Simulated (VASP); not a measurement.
# LuBRh3 (Pm-3m) in VASP: single point with PBEsol

Aim: the single point of LuBRh3 with PBEsol.

Program: VASP 6.6.1. These are calculated values, not measurements. Logs are shortened: lines on timing, memory, paths and dates and some standing lists are left out, and cuts for length are marked.

### 1 The cell of the first run

It takes space group Pm-3m (No. 221, cubic). The conventional cell has a = 4.120 Å, b = 4.120 Å, c = 4.120 Å, α = 90.00°, β = 90.00°, γ = 90.00°. Within 3.8 Å of Lu (site symmetry m-3m) lie 12 Rh at 2.91 Å and 8 B at 3.57 Å. Within 2.7 Å of B (site symmetry m-3m) lie 6 Rh at 2.06 Å. Within 2.7 Å of Rh (site symmetry 4/mmm) lie 2 B at 2.06 Å.

### 2 Single point, PBEsol

INCAR reads:

```
ALGO = Normal
EDIFF = 1E-6
ENCUT = 520
GGA = PS
ISIF = 2
ISMEAR = -1
LASPH = True
LCHARG = False
LREAL = False
LWAVE = False
NBANDS = 44
NELM = 80
PREC = Accurate
SIGMA = 0.1
```

KPOINTS reads:

```
k-points
0
Gamma
  6 6 6
```

POSCAR reads:

```
LuBRh3
1.0
    4.1200000000      0.0000000000      0.0000000000
    0.0000000000      4.1200000000      0.0000000000
    0.0000000000      0.0000000000      4.1200000000
Lu B Rh
1 1 3
Direct
    0.0000000000      0.0000000000      0.0000000000
    0.5000000000      0.5000000000      0.5000000000
    0.0000000000      0.5000000000      0.5000000000
    0.5000000000      0.0000000000      0.5000000000
    0.5000000000      0.5000000000      0.0000000000
```

Potentials or basis: VASP PAW PBE potentials, release 64 (Lu, B, Rh_pv).

Command:

```
> cat potpaw_PBE.64/Lu/POTCAR potpaw_PBE.64/B/POTCAR potpaw_PBE.64/Rh_pv/POTCAR > POTCAR
> mpirun -np 1 vasp_std > vasp.out
```

OUTCAR:

```text
EDIFF = 1E-6
   ENCUT = 520
   GGA = PS
   ISIF = 2
   ISMEAR = -1
   LASPH = True
   LREAL = False
   NELM = 80
   PREC = Accurate

 ion  position               nearest neighbor table
   1  0.000  0.000  0.000-   3 2.91   4 2.91   5 2.91   3 2.91   4 2.91   3 2.91   5 2.91   3 2.91
                             4 2.91   5 2.91   4 2.91   5 2.91
   2  0.500  0.500  0.500-   3 2.06   4 2.06   5 2.06   5 2.06   4 2.06   3 2.06
   3  0.000  0.500  0.500-   2 2.06   2 2.06   4 2.91   5 2.91   1 2.91   5 2.91   1 2.91   4 2.91
                             1 2.91   1 2.91   4 2.91   5 2.91   5 2.91   4 2.91
   4  0.500  0.000  0.500-   2 2.06   2 2.06   3 2.91   5 2.91   1 2.91   5 2.91   1 2.91   3 2.91
                             5 2.91   5 2.91   1 2.91   3 2.91   1 2.91   3 2.91
   5  0.500  0.500  0.000-   2 2.06   2 2.06   3 2.91   4 2.91   1 2.91   3 2.91   4 2.91   1 2.91
                             4 2.91   4 2.91   1 2.91   3 2.91   3 2.91   1 2.91

  LATTYP: Found a simple cubic cell.
 ALAT       =     4.1200000000

  Lattice vectors:

 A1 = (   4.1200000000,   0.0000000000,   0.0000000000)
 A2 = (   0.0000000000,   4.1200000000,   0.0000000000)
 A3 = (   0.0000000000,   0.0000000000,   4.1200000000)

Analysis of symmetry for initial positions (statically):
=====================================================================
 Subroutine PRICEL returns:
 Original cell was already a primitive cell.

 Routine SETGRP: Setting up the symmetry group for a
 simple cubic supercell.

 Subroutine GETGRP returns: Found 48 space group operations
 (whereof 48 operations were pure point group operations)
 out of a pool of 48 trial point group operations.

The static configuration has the point symmetry O_h .

Analysis of symmetry for dynamics (positions and initial velocities):
=====================================================================
 Subroutine PRICEL returns:
 Original cell was already a primitive cell.

 Routine SETGRP: Setting up the symmetry group for a
 simple cubic supercell.

 Subroutine GETGRP returns: Found 48 space group operations
 (whereof 48 operations were pure point group operations)
 out of a pool of 48 trial point group operations.

The dynamic configuration has the point symmetry O_h .

 Subroutine INISYM returns: Found 48 space group operations
 (whereof 48 operations are pure point group operations),
 and found     1 'primitive' translations

----------------------------------------------------------------------------------------

[... 94 lines left out ...]
   LREAL  =      F    real-space projection
   EDIFFG = 0.1E-04   stopping-criterion for IOM
   NSW    =      0    number of steps for IOM
   IBRION =     -1    ionic relax: 0-MD 1-quasi-New 2-CG
   NFREE  =      0    steps in history (QN), initial steepest desc. (CG)
   ISIF   =      2    stress and relaxation
   ISYM   =      2    0-nonsym 1-usesym 2-fastsym
   POTIM  = 0.5000    time-step for ionic-motion
   TEBEG  =    0.0;   TEEND  =   0.0 temperature during run
   PSTRESS=    0.0 pullay stress
   NELECT =      73.0000    total number of electrons
   NUPDOWN=      -1.0000    fix difference up-down
   EMIN   =  10.00;   EMAX   =-10.00  energy-range for DOS
   EFERMI =   0.00;   METHOD = LEGACY
   ISMEAR =    -1;   SIGMA  =   0.10  broadening in eV -4-tet -1-fermi 0-gaus
   EFERMI_NEDOS =   21; number of points for ismear=-14 and -15
   IALGO  =     38    algorithm
   IMIX   =      4    mixing-type and parameters
     AMIX     =   0.40;   BMIX     =  1.00
     AMIX_MAG =   1.60;   BMIX_MAG =  1.00
  volume/ion in A,a.u.               =      13.99        94.39
  Fermi-wavevector in a.u.,A,eV,Ry     =   1.660677  3.138225 37.522812  2.757849
  Thomas-Fermi vector in A             =   2.747872
   LORBIT       =      0    0 simple, 1 ext, 2 COOP (PROOUT), +10 PAW based schemes
   GGA     = PS    functional components
   LHFCALC =     F    Hartree Fock is set to
   AEXX    =    0.0000 exact exchange contribution
   IVDW    =     0    specifies the selected vdW correction
   LEPSILON=     F    determine dielectric tensor
   LRPA    =     F    only Hartree local field effects (RPA)
 non-spin polarized calculation
  energy-cutoff  :      520.00
  volume of cell :       69.93
 maximum number of plane-waves:      1924
 NGX is ok and might be reduce to    32
   NGX = 15   NGY = 15   NGZ = 15

 number of electron      73.0000049 magnetization

 Free energy of the ion-electron system (eV)
  ---------------------------------------------------
  ext. energy  EPLUGINS =         0.00000000
  ---------------------------------------------------
  free energy    TOTEN  =       -40.42217271 eV

  energy without entropy =      -40.32195164  energy(sigma->0) =      -40.37206218

 E-fermi :   8.1550     XC(G=0): -13.3713

 val. band max:        8.1056254411   @ k =   0.1667   0.1667   0.0000
 cond. band min:       8.2237982571   @ k =   0.5000   0.3333   0.3333
 fundamental gap:      0.1181728160
 Fermi energy:         8.1549957747

 k-point     1 :       0.0000    0.0000    0.0000
  band No.  band energies     occupation
      1     -46.9313      2.00000
      2     -38.3062      2.00000
      3     -38.3062      2.00000
      4     -38.3062      2.00000
      5     -37.7756      2.00000
      6     -37.7756      2.00000
[... 929 lines left out ...]
     43      14.4590      0.00000
     44      14.4590      0.00000

------------------------ aborting loop because EDIFF is reached ----------------------------------------

  FORCE on cell =-STRESS in cart. coord.  units (eV):
  Direction    XX          YY          ZZ          XY          YZ          ZX
  --------------------------------------------------------------------------------------
  -------------------------------------------------------------------------------------
  Total        0.2584027      0.2584027      0.2584027      0.0000000      0.0000000     -0.0000000
  in kB        5.9199214      5.9199214      5.9199214      0.0000000      0.0000000     -0.0000000
  external PRESSURE =       5.9199214 kB  Pullay stress =       0.0000000 kB

 VOLUME and BASIS-vectors are now :
 -----------------------------------------------------------------------------
  energy-cutoff  :      520.00
  volume of cell :       69.93
      direct lattice vectors                 reciprocal lattice vectors
     4.120000000  0.000000000  0.000000000     0.242718447  0.000000000  0.000000000
     0.000000000  4.120000000  0.000000000     0.000000000  0.242718447  0.000000000
     0.000000000  0.000000000  4.120000000     0.000000000  0.000000000  0.242718447

 POSITION                                       TOTAL-FORCE (eV/Angst)
 -----------------------------------------------------------------------------------
      0.00000      0.00000      0.00000         0.000000      0.000000      0.000000
      2.06000      2.06000      2.06000         0.000000      0.000000      0.000000
      0.00000      2.06000      2.06000         0.000000      0.000000      0.000000
      2.06000      0.00000      2.06000         0.000000      0.000000      0.000000
      2.06000      2.06000      0.00000         0.000000      0.000000      0.000000
 -----------------------------------------------------------------------------------
    total drift:                                0.000000     -0.000000     -0.000000

  FREE ENERGIE OF THE ION-ELECTRON SYSTEM (eV)
  ---------------------------------------------------
  free  energy   TOTEN  =       -40.4221727066 eV

  energy  without entropy=      -40.3219516448  energy(sigma->0) =      -40.37206218
```

stdout:

```text
POSCAR found type information on POSCAR LuB Rh
 POSCAR found :  3 types and       5 ions
 scaLAPACK will be used
 -----------------------------------------------------------------------------
|                                                                             |
|                                                                             |
|     You enforced a specific xc type in the INCAR file but a different       |
|     I HOPE YOU KNOW WHAT YOU ARE DOING!                                     |
|                                                                             |
 -----------------------------------------------------------------------------

 LDA part: xc-table for (Slater+PW92), standard interpolation
 POSCAR, INCAR and KPOINTS ok, starting setup
 FFT: planning ... GRIDC
 FFT: planning ... GRID_SOFT
 FFT: planning ... GRID
 WAVECAR not read
 entering main loop
```

Run time: 95 s. Hardware: 1 thread of Intel Xeon 8259CL, shared host; peak memory 0.22 GiB.

Results:

- Free energy: -40.4222 eV
- Pressure: 0.6 GPa
- Band gap on the k mesh: zero (an odd number of electrons rules out a gap without spin polarisation)

Caveat: the PAW data sets were made with another functional, which shifts forces and pressure a little; spin-orbit coupling is left out, which moves the levels of the heavy elements.

The gap in the log of VASP goes by the Fermi energy; the results here count the filled bands.